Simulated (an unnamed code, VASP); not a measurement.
**MgAl2S4: VASP beside the unnamed code**

One calculation is typed for both programs; each brings its own data sets and cutoff. How far apart do they land? The structure shown is the end of the VASP relaxation below.

Program: the unnamed code. Level of theory: plane waves, with VASP 6.6.1 beside it; single point at PBEsol and band structure at PBEsol. Results are calculated unless marked as measured.

## Step 1: Set-up

The cell holds 7 atoms: 4 S, 2 Al and 1 Mg. Its edges and angles: a = 3.715 Å, b = 3.715 Å, c = 24.038 Å, α = 90.0°, β = 90.0°, γ = 120.0°. It derives from MgAl2S4. As first built, before any earlier steps moved the atoms: kind sheets cut from a layered crystal; sheets 1. Vacuum lies along c.

As a file:

```
S Al Mg
1.0
     3.71523    0.00000    0.00000
    -1.85762    3.21749    0.00000
     0.00000    0.00000   24.03837
S Al Mg
4 2 1
Cartesian
  1.8576 1.0725 16.5112
  0.0000 2.1450 13.3838
  0.0000 0.0000 10.6545
  1.8576 1.0725 7.5272
  0.0000 2.1450 15.5506
  0.0000 0.0000 8.4878
  1.8576 1.0725 12.0192
```

## Step 2: VASP: relaxation, PBEsol

This run makes the geometry at which the two programs are then compared.

Lines of VASP's logs that name or quote its potential files are left out.

INCAR reads:

```
SYSTEM = MgAl2S4
PREC = Normal
ENCUT = 300
EDIFF = 1E-05
NELM = 120
ISMEAR = 0
SIGMA = 0.05
LREAL = .FALSE.
ALGO = Fast
GGA = PS
NBANDS = 23
LORBIT = 11
LWAVE = .FALSE.
LCHARG = .FALSE.
KPAR = 4
IBRION = 2
NSW = 40
ISIF = 2
EDIFFG = -0.03
POTIM = 0.4
MAXMIX = 40
IDIPOL = 3
LDIPOL = .TRUE.
DIPOL = 0.5 0.5 0.5
```

POSCAR reads:

```
MgAl2S4
1.0
    3.7152318600      0.0000000000      0.0000000000
   -1.8576159300      3.2174851720      0.0000000000
    0.0000000000      0.0000000000     24.0383722454
S Al Mg
4 2 1
Direct
    0.6666666670      0.3333333330      0.6879988410
    0.3333333330      0.6666666670      0.5574561320
    0.0000000000      0.0000000000      0.4425438680
    0.6666666670      0.3333333330      0.3120011590
    0.3333333330      0.6666666670      0.6477432610
    0.0000000000      0.0000000000      0.3522567390
    0.6666666670      0.3333333330      0.5000000000
```

KPOINTS reads:

```
Automatic mesh
0
Gamma
9 9 1
0 0 0
```

The projector-augmented-wave data sets are S, Al and Mg (PBE family, release 64).

The run is started by

```sh
$ mpirun -np 4 vasp_std
```

Numbers of over 12 decimals in the logs are rounded to 6 here.

Output:

```text
[banner, memory and clock lines left out]
running    4 mpi-ranks, on    1 nodes
 distrk:  each k-point on    1 cores,    4 groups
 distr:  one band on    1 cores,    1 groups

 POSCAR found type information on POSCAR S AlMg
 POSCAR found :  3 types and       7 ions
|                                                                             |
|               ----> ADVICE to this user running VASP <----                  |
|                                                                             |
|     You enforced a specific xc type in the INCAR file but a different       |
|     [... a line on the potential file left out ...]
|     I HOPE YOU KNOW WHAT YOU ARE DOING!                                     |
|                                                                             |

 LDA part: xc-table for (Slater+PW92), standard interpolation
 POSCAR, INCAR and KPOINTS ok, starting setup
 FFT: planning ... GRIDC
 FFT: planning ... GRID_SOFT
 FFT: planning ... GRID
 WAVECAR not read
 entering main loop
       N       E                     dE             d eps       ncg     rms          rms(c)
DAV:   1     0.158148048914E+03    0.15815E+03   -0.85364E+03   552   0.689E+02
DAV:   2    -0.157710734188E+02   -0.17392E+03   -0.16731E+03   844   0.171E+02
DAV:   3    -0.363561939828E+02   -0.20585E+02   -0.20445E+02   685   0.638E+01
DAV:   4    -0.370097783298E+02   -0.65358E+00   -0.65243E+00   706   0.140E+01
DAV:   5    -0.370344538525E+02   -0.24676E-01   -0.24672E-01   750   0.265E+00    0.105E+01
RMM:   6    -0.357646748938E+02    0.12698E+01   -0.20385E+00   552   0.532E+00    0.693E+00
RMM:   7    -0.356357365723E+02    0.12894E+00   -0.23825E+00   552   0.562E+00    0.251E+00
RMM:   8    -0.355789917858E+02    0.56745E-01   -0.53967E-01   552   0.307E+00    0.690E-01
RMM:   9    -0.355725746602E+02    0.64171E-02   -0.32556E-02   558   0.100E+00    0.195E-01
RMM:  10    -0.355737245026E+02   -0.11498E-02   -0.11826E-02   586   0.440E-01    0.132E-01
RMM:  11    -0.355736740492E+02    0.50453E-04   -0.20438E-03   554   0.238E-01    0.265E-02
RMM:  12    -0.355737490946E+02   -0.75045E-04   -0.52503E-04   668   0.118E-01    0.409E-02
RMM:  13    -0.355738037345E+02   -0.54640E-04   -0.59834E-05   475   0.370E-02    0.131E-02
RMM:  14    -0.355738703694E+02   -0.66635E-04   -0.50320E-05   459   0.262E-02    0.153E-02
RMM:  15    -0.355739261069E+02   -0.55737E-04   -0.17091E-05   375   0.183E-02    0.127E-02
RMM:  16    -0.355739659397E+02   -0.39833E-04   -0.73237E-06   363   0.122E-02    0.488E-03
RMM:  17    -0.355739783276E+02   -0.12388E-04   -0.21012E-06   315   0.631E-03    0.163E-03
RMM:  18    -0.355739838010E+02   -0.54735E-05   -0.18902E-06   315   0.550E-03
   1 F= -.35573984E+02 E0= -.35573984E+02  d E =-.355740E+02
[...]
2 F= -.35574806E+02 E0= -.35574806E+02  d E =-.822410E-03
[...]
3 F= -.35576135E+02 E0= -.35576135E+02  d E =-.215141E-02
[...]
4 F= -.35576596E+02 E0= -.35576596E+02  d E =-.461243E-03
[...]
5 F= -.35577806E+02 E0= -.35577806E+02  d E =-.167095E-02
 curvature:  -1.61 expect dE=-0.153E-02 dE for cont linesearch -0.747E-03
 ZBRENT: increasing intervall
 opt :   1.7536  next Energy=   -35.579312 (dE=-0.318E-02)
 bond charge predicted
       N       E                     dE             d eps       ncg     rms          rms(c)
DAV:   1    -0.355783101257E+02   -0.50902E-03   -0.19839E-01   580   0.207E+00    0.249E-01
RMM:   2    -0.355792147984E+02   -0.90467E-03   -0.79656E-03   552   0.521E-01    0.167E-01
RMM:   3    -0.355794481772E+02   -0.23338E-03   -0.12160E-03   574   0.220E-01    0.150E-01
RMM:   4    -0.355794114127E+02    0.36765E-04   -0.45267E-04   599   0.114E-01    0.131E-01
RMM:   5    -0.355793759335E+02    0.35479E-04   -0.19212E-04   585   0.639E-02    0.109E-01
RMM:   6    -0.355793745689E+02    0.13647E-05   -0.68190E-05   506   0.376E-02
   6 F= -.35579375E+02 E0= -.35579375E+02  d E =-.323936E-02
 curvature:  -3.24 expect dE=-0.264E-03 dE for cont linesearch -0.225E-03
 trial: gam=-0.02131 g(F)=  0.816E-04 g(S)=  0.000E+00 ort = 0.762E-03 (trialstep = 0.491E+00)
 search vector abs. value=  0.529E-04
 reached required accuracy - stopping structural energy minimisation
```

From OUTCAR (step 2):

```text
ion  position               nearest neighbor table
   1  0.667  0.333  0.688-   5 2.35   5 2.35   5 2.35
   2  0.333  0.667  0.557-   5 2.17   7 2.55   7 2.55   7 2.55
   3  0.000  0.000  0.443-   6 2.17   7 2.55   7 2.55   7 2.55
   4  0.667  0.333  0.312-   6 2.35   6 2.35   6 2.35
   5  0.333  0.667  0.648-   2 2.17   1 2.35   1 2.35   1 2.35
   6  0.000  0.000  0.352-   3 2.17   4 2.35   4 2.35   4 2.35
   7  0.667  0.333  0.500-   2 2.55   3 2.55   2 2.55   3 2.55   3 2.55   2 2.55

  LATTYP: Found a hexagonal cell.
 ALAT       =     3.7152318600
 C/A-ratio  =     6.4702212813

 Subroutine GETGRP returns: Found 12 space group operations
 (whereof  6 operations were pure point group operations)

The static configuration has the point symmetry C_3v.
 The point group associated with its full space group is D_3d.

 Found     12 irreducible k-points:

   k-points           NKPTS =     12   k-points in BZ     NKDIM =     12   number of bands    NBANDS=     23

   dimension x,y,z NGX =    16 NGY =   16 NGZ =  108
   dimension x,y,z NGXF=    32 NGYF=   32 NGZF=  216

   ENCUT  =  300.0 eV  22.05 Ry    4.70 a.u.   5.25  5.25 33.95*2*pi/ulx,y,z

   NELECT =      32.0000    total number of electrons

 k-points in reciprocal lattice and weights: Automatic mesh
   0.00000000  0.00000000  0.00000000       0.012
   0.11111111  0.00000000  0.00000000       0.074
   0.22222222 -0.00000000  0.00000000       0.074
   0.33333333 -0.00000000  0.00000000       0.074
   0.44444444 -0.00000000  0.00000000       0.074
   0.11111111  0.11111111  0.00000000       0.074
   0.22222222  0.11111111  0.00000000       0.148
   0.33333333  0.11111111  0.00000000       0.148
   0.44444444  0.11111111  0.00000000       0.074
   0.22222222  0.22222222  0.00000000       0.074
   0.33333333  0.22222222  0.00000000       0.148
   0.33333333  0.33333333  0.00000000       0.025

 dipolmoment           0.000000      0.000000     -0.000002 electrons x Angstroem

 average (electrostatic) potential at core
       1 -92.2581       2 -90.7410       3 -90.7410       4 -92.2581       5 -81.1105
       6 -81.1105       7 -40.6070

 E-fermi :  -0.5239

 k-point     1 :       0.0000    0.0000    0.0000
  band No.  band energies     occupation
    ...
     12      -2.3045      2.00000
     13      -1.2031      2.00000
     14      -1.2031      2.00000
     15      -0.7724      2.00000
     16      -0.7723      2.00000
     17       1.2682      0.00000
     18       1.5032      0.00000
     19       3.6889      0.00000
     20       4.0101      0.00000
     21       4.0846      0.00000
    ...

 k-point     2 :       0.1111    0.0000    0.0000
  band No.  band energies     occupation
    ...
     12      -2.2975      2.00000
     13      -1.6829      2.00000
     14      -1.3366      2.00000
     15      -1.1880      2.00000
     16      -0.8109      2.00000
     17       1.8690      0.00000
     18       2.0675      0.00000
     19       3.6294      0.00000
     20       3.7237      0.00000
     21       4.1406      0.00000
    ...

 k-point     3 :       0.2222   -0.0000    0.0000
  band No.  band energies     occupation
    ...
     12      -2.6450      2.00000
     13      -2.3358      2.00000
     14      -1.8985      2.00000
     15      -1.6218      2.00000
     16      -0.9443      2.00000
     17       2.1627      0.00000
     18       2.2600      0.00000
     19       3.4839      0.00000
     20       3.8690      0.00000
     21       4.5609      0.00000
    ...

  Total       -1.6884702     -1.6884702     -0.6773899      0.0000000      0.0000000      0.0000000
  in kB       -9.4144826     -9.4144826     -3.7769548      0.0000000      0.0000000      0.0000000
  external PRESSURE =      -7.5353067 kB  Pullay stress =       0.0000000 kB

  energy-cutoff  :      300.00
  volume of cell :      287.35
      direct lattice vectors                 reciprocal lattice vectors
     3.715231860  0.000000000  0.000000000     0.269162205  0.155400872  0.000000000
    -1.857615930  3.217485172  0.000000000     0.000000000  0.310801743  0.000000000
     0.000000000  0.000000000 24.038372245     0.000000000  0.000000000  0.041600155

 POSITION                                       TOTAL-FORCE (eV/Angst)
 -----------------------------------------------------------------------------------
      1.85762      1.07250     16.51116         0.000000      0.000000     -0.018226
     -0.00000      2.14499     13.38383        -0.000000     -0.000000     -0.020336
      3.71523      0.00000     10.65455         0.000000     -0.000000      0.020336
      1.85762      1.07250      7.52722        -0.000000     -0.000000      0.018226
     -0.00000      2.14499     15.55061         0.000000     -0.000000     -0.017638
     -1.85762      3.21749      8.48777        -0.000000      0.000000      0.017638
      1.85762      1.07250     12.01919         0.000000     -0.000000     -0.000000
 -----------------------------------------------------------------------------------
    total drift:                                0.000029     -0.000015      0.000028

  FREE ENERGIE OF THE ION-ELECTRON SYSTEM (eV)
  ---------------------------------------------------
  free  energy   TOTEN  =       -35.5793745689 eV

  energy  without entropy=      -35.5793745689  energy(sigma->0) =      -35.57937457

 reached required accuracy - stopping structural energy minimisation

 vacuum level on the upper side and lower side of the slab         4.276         4.278

 total charge
# of ion       s       p       d       tot
------------------------------------------
    1        1.320   2.427   0.000   3.747
    2        1.312   2.496   0.000   3.807
    3        1.312   2.496   0.000   3.807
    4        1.320   2.427   0.000   3.747
    5        0.375   0.359   0.000   0.734
    6        0.375   0.359   0.000   0.734
    7        0.145   0.144   0.045   0.334
--------------------------------------------------
tot          6.160  10.708   0.045  16.912

[... 3 further parts left out ...]
```

CONTCAR:

```
MgAl2S4
   1.00000000000000
     3.7152318599999998    0.0000000000000000    0.0000000000000000
    -1.8576159299999999    3.2174851719999999    0.0000000000000000
     0.0000000000000000    0.0000000000000000   24.0383722454000015
  S               Al              Mg
     4     2     1
Direct
     0.6666666670000012    0.3333333329999988    0.6868666733613412
     0.3333333329999988    0.6666666670000012    0.5567691907491783
     1.0000000000000000    0.0000000000000000    0.4432308092508217
     0.6666666670000012    0.3333333329999988    0.3131333266386588
     0.3333333329999988    0.6666666670000012    0.6469076187338961
     0.0000000000000000    1.0000000000000000    0.3530923812661039
     0.6666666670000012    0.3333333329999988    0.5000000000000000
```

The gap is read on the k-mesh alone, so it is an upper bound where the band edges lie off the mesh. The PAW data sets were made with PBE, which is usual practice but a small mismatch for other functionals. The run keeps the 12 symmetry operations of its start, so it cannot find a distortion of lower symmetry.

## Step 3: unnamed code: single point, PBEsol

The unnamed code runs on its default PAW (the set named soft_2) files.

The same cell, functional, mesh and smearing now go to the unnamed code, which takes its cutoff from its data sets.

input.yaml reads:

```yaml
crystal:
  lattice:
    - [3.71523186, 0.0, 0.0]
    - [-1.85761593, 3.21748517, 0.0]
    - [0.0, 0.0, 24.03837225]
  atoms:
    - { symbol: S, position: [0.66666667, 0.33333333, 0.68686667] }
    - { symbol: S, position: [0.33333333, 0.66666667, 0.55676919] }
    - { symbol: S, position: [0.0, 0.0, 0.44323081] }
    - { symbol: S, position: [0.66666667, 0.33333333, 0.31313333] }
    - { symbol: Al, position: [0.33333333, 0.66666667, 0.64690762] }
    - { symbol: Al, position: [0.0, 0.0, 0.35309238] }
    - { symbol: Mg, position: [0.66666667, 0.33333333, 0.5] }
hamiltonian:
  xc: pbesol
  pseudopotentials: { kind: paw }
kpoints:
  mp_grid: { grid: [9, 9, 1] }
scf:
  occupations: { method: gaussian, width: 0.05 }
  n_extra_bands: 5
efield:
  axis: 3
  dipole_correction: true
  ramp_width: 0.04
output:
  forces: true
  eigenvalues: true
```

The run is started by

```sh
$ dft run input.yaml --threads 4 --pin off --max-ram 9216MiB --backend cpu --events-out ev --progress --plain --runs-dir out
```

Output:

```text
scf.n_extra_bands = 5 over 20 filled bands (N_el = 40.0): the run solves 25 bands
Engine: dft, x86_64-unknown-linux-gnu
Pseudopotentials: kind: paw
Pseudopotential: S, paw, valence charge 6, recommended cutoff 420 eV (normal), S.paw
Pseudopotential: Al, paw, valence charge 3, recommended cutoff 420 eV (normal), Al.paw
Pseudopotential: Mg, paw, valence charge 10, recommended cutoff 420 eV (normal), Mg.paw
Functional definition: PBEsol
  exchange = pbesol_x
  correlation = pbesol_c
Crystal: 7 atoms, lattice volume = 287.348 Å³
Basis set: ecut = 420 eV, 5649 PW (Γ), exchange–correlation on 50×50×324 points (8 copies of the dense FFT grid, shifted against one another)
Bands: 25, of which v1, the nominal top of the filled ones, is band 20 counted from 1 (19 counted from 0)
Symmetry: 6 space group operations
k-points: 12 of 81 (time reversal used)
Non-local potential: S, projectors of the file, l = 0: 2, l = 1: 2, l = 2: 2
Non-local potential: Al, projectors of the file, l = 0: 2, l = 1: 2, l = 2: 1
Non-local potential: Mg, projectors of the file, l = 0: 3, l = 1: 2, l = 2: 1
PAW form: soft (Blöchl's): semilocal exchange-correlation on the pseudo side does not see the compensation charge
PAW frozen core: S, regenerated for the run's functional, and the local potential with it (the file was generated under x = pbe(κ = 0.804, μ = 0.219515), c = pbe(β = 0.066725))
PAW frozen core: Al, regenerated for the run's functional, and the local potential with it (the file was generated under x = pbe(κ = 0.804, μ = 0.219515), c = pbe(β = 0.066725))
PAW frozen core: Mg, regenerated for the run's functional, and the local potential with it (the file was generated under x = pbe(κ = 0.804, μ = 0.219515), c = pbe(β = 0.066725))
PAW one-centre angular grid: S, 110 points (default); XC on 64 Gauss nodes
PAW one-centre angular grid: Al, 110 points (default); XC on 64 Gauss nodes
PAW one-centre angular grid: Mg, 110 points (default); XC on 64 Gauss nodes
Initial density: superposition of atomic densities (neutral atoms: chi_scale 0, normalization atom), corrected by the library's trained network
Initial wavefunctions: pseudopotential atomic-orbital guess
Functional: x = pbesol(κ = 0.804, μ = 0.123457), c = pbesol(β = 0.046)
SCF iter   1: F=—  HF=-6508.906463 eV  |F-HF|=—  |Δ(HF+E_count)|=         —  Δρ=2.71e-3  dr2=3.48e-2  ethr=1.77e-3  p=0.000 e·Å  D=1.75e-13 V/Å  ΔV_dip=-0.00 eV  dr2_dipole=3.33e-7  V_vac-E_F(+/−)=4.19/4.20 eV  ⟨swp⟩=9.3  Hψ=1883  notcnv=0
efield: sawtooth ramp at fractional position 0.9800 (placed from the atoms, in the widest stretch of the axis that holds none; the zero of the levels goes with the place), width 0.0400; the density the first Hamiltonian is built on has a dipole p = 0.000 e·Å; the dipole correction subtracts the counter field D = 1.75e-13 V/Å, which shifts the + side's vacuum level by -0.00 eV against the − side's; the planar-averaged density in the ramp window peaks in size at 2.2e-5 e/Å³
preconditioner: auto → Resta (q_TF=auto, 1.964 Å⁻¹)  ε∞=2.8  [insulator: Δε(μ)=1.952 eV  Ē_g=9.209 eV  σ=0.050 eV  W_gap=1.00  n_scr=20 (ndim 8)  ℏωp=12.4 eV  f_vac=0.482  D(μ)=0.00/eV (n_scr^D=0)  ε∞_Penn≈2.8  vacuum switching on, ρ_ref=6.2e-3 e/Å³]
SCF iter   2: F=—  HF=-6508.897498 eV  |F-HF|=—  |Δ(HF+E_count)|=   8.97e-3  Δρ=1.04e-3  dr2=4.23e-3  ethr=8.71e-5  p=0.000 e·Å  D=1.18e-4 V/Å  ΔV_dip=-0.00 eV  dr2_dipole=4.79e-7  V_vac-E_F(+/−)=4.30/4.30 eV  ⟨swp⟩=2.2  Hψ=542  notcnv=0  defer=9
SCF iter   3: F=—  HF=-6508.897606 eV  |F-HF|=—  |Δ(HF+E_count)|=   1.08e-4  Δρ=2.87e-4  dr2=2.65e-4  ethr=1.06e-5  p=-0.000 e·Å  D=-1.45e-4 V/Å  ΔV_dip=0.00 eV  dr2_dipole=8.86e-7  V_vac-E_F(+/−)=4.38/4.38 eV  ⟨swp⟩=2.2  Hψ=469  notcnv=0  defer=10
SCF iter   4: F=—  HF=-6508.897837 eV  |F-HF|=—  |Δ(HF+E_count)|=   2.31e-4  Δρ=8.63e-5  dr2=8.95e-5  ethr=6.62e-7  p=0.000 e·Å  D=2.46e-4 V/Å  ΔV_dip=-0.01 eV  dr2_dipole=2.57e-6  V_vac-E_F(+/−)=4.39/4.40 eV  ⟨swp⟩=2.1  Hψ=466  notcnv=0  defer=10
SCF iter   5: F=—  HF=-6508.897802 eV  |F-HF|=—  |Δ(HF+E_count)|=   3.47e-5  Δρ=2.71e-5  dr2=2.92e-6  ethr=2.24e-7  p=-0.000 e·Å  D=-5.33e-5 V/Å  ΔV_dip=0.00 eV  dr2_dipole=1.21e-7  V_vac-E_F(+/−)=4.41/4.40 eV  ⟨swp⟩=2.0  Hψ=380  notcnv=0  defer=9
SCF iter   6: F=—  HF=-6508.897805 eV  |F-HF|=—  |Δ(HF+E_count)|=   2.43e-6  Δρ=1.07e-5  dr2=7.18e-7  ethr=7.29e-9  p=0.000 e·Å  D=4.78e-5 V/Å  ΔV_dip=-0.00 eV  dr2_dipole=9.79e-8  V_vac-E_F(+/−)=4.41/4.41 eV  ⟨swp⟩=2.0  Hψ=452  notcnv=0  defer=9
SCF iter   7: F=-6508.897805 eV  HF=-6508.897805 eV  |F-HF|=5.25e-9  |Δ(HF+E_count)|=   1.76e-7  Δρ=2.90e-6  dr2=5.75e-8  ethr=2.50e-10  p=-0.000 e·Å  D=-1.92e-5 V/Å  ΔV_dip=0.00 eV  dr2_dipole=1.63e-8  V_vac-E_F(+/−)=4.41/4.41 eV  ⟨swp⟩=12.2  Hψ=1643  notcnv=0
SCF 1 converged in 7 iterations: F = -6508.897805 eV  dr2 = 5.75e-8
  greatest PAW one-centre occupation: 1.000 electrons in one spin orbital (limit 2), on the Mg atom at site 6 (counted from 0), in its partial waves of l = 0
SCF converged after 7 iterations
Free energy (F): -6508.897805 eV
Harris-Foulkes:  -6508.897805 eV  (|F-HF|=5.25e-9)
Internal energy: -6508.897805 eV  (E = F + TS)
E sigma→0 (E₀):  -6508.897805 eV
Fermi energy:    0.804705 eV
Dipole field:    D = 0.000124 V/Å  (p = 0.000197 e·Å, saw-weighted, corrected)
Work function:   Φ+ = 4.4056 eV   Φ− = 4.4086 eV
Levels:          The Fermi level and band energies are counted from a zero that moves with the ramp; work functions are not
--- Per-component energies (eV) ---
  E_band       = -572.913631
  E_kinetic    = 552.038629
  E_local      = -18488.519545  (includes V_loc(G=0)·N_el)
  E_nonlocal   = 229.807159
  E_hartree    = 8817.183158
  E_xc         = -493.235847
  E_vxc        = -446.676562  (∫ρ·V_xc dr)
  E_paw        = -3527.466689  (= ΣΔE_a)
  E_vpaw       = -53.941506  (= ΣTr[D̂ρ^β])
  E_aug_tail   = 0.000002  (compensation charges beyond the density's cutoff)
  E_efield     = 0.000000  (sawtooth field / dipole correction)
  E_vefield    = 0.000000  (∫n·V_field dr)
  E_ewald      = 6400.950391
  E_core_change = 0.344938  (= ΣΔE_core)
  E_smearing   = -0.000000  (= −TS)
  E_closure    = -0.000000  (closes the sum)
  Σ components = -6508.897805   (vs F -6508.897805, Δ=0.00e0)
--- Forces (eV/Å), atoms counted from 1 ---
  atom   1  S      0.00000000     0.00000000    -0.03439952
  atom   2  S      0.00000000     0.00000000    -0.00681105
  atom   3  S      0.00000000     0.00000000     0.00636259
  atom   4  S      0.00000000    -0.00000000     0.03430585
  atom   5  Al     0.00000000    -0.00000000    -0.01963457
  atom   6  Al    -0.00000000     0.00000000     0.01991555
  atom   7  Mg     0.00000000     0.00000000     0.00014098
  max |Σ_I F_I| component: 1.20e-4 eV/Å
--- Band table (eV; the first three rows and the last of 12) ---
  k-point 0: bands = [... 16 lower, -0.6383, -0.6383, -0.2092, -0.2092, 1.8177, 2.0545, 4.2494, 4.5689, ... 1 higher]
  k-point 1: bands = [... 16 lower, -1.1174, -0.7713, -0.6238, -0.2475, 2.4184, 2.6181, 4.1685, 4.2647, ... 1 higher]
  k-point 2: bands = [... 16 lower, -1.7749, -1.3322, -1.0555, -0.3804, 2.7088, 2.8065, 4.0298, 4.4153, ... 1 higher]
  k-point 11: bands = [... 16 lower, -2.4048, -2.0179, -2.0179, -1.6864, 3.3791, 3.3793, 4.4381, 4.4384, ... 1 higher]
```

Wall time 1.9 s (4 threads of Intel Xeon Platinum 8488C (Sapphire Rapids), shared host); peak memory 0.59 GiB; 6.7 s of CPU time.

(Part 1 of 2 ends here.)

[Lines on the potential files, build, host, timing and source positions are cut from VASP's logs without a mark.]

[Logs are printed without paths, hosts, clocks, repeated set-up lines and the standing remarks that a program may print on its own settings, such as how far it seeks lower states.]

[Hosts, paths, dates, database ids (printed as entryN), source tags and the programs' standing remarks are cut or masked in the printed files.]
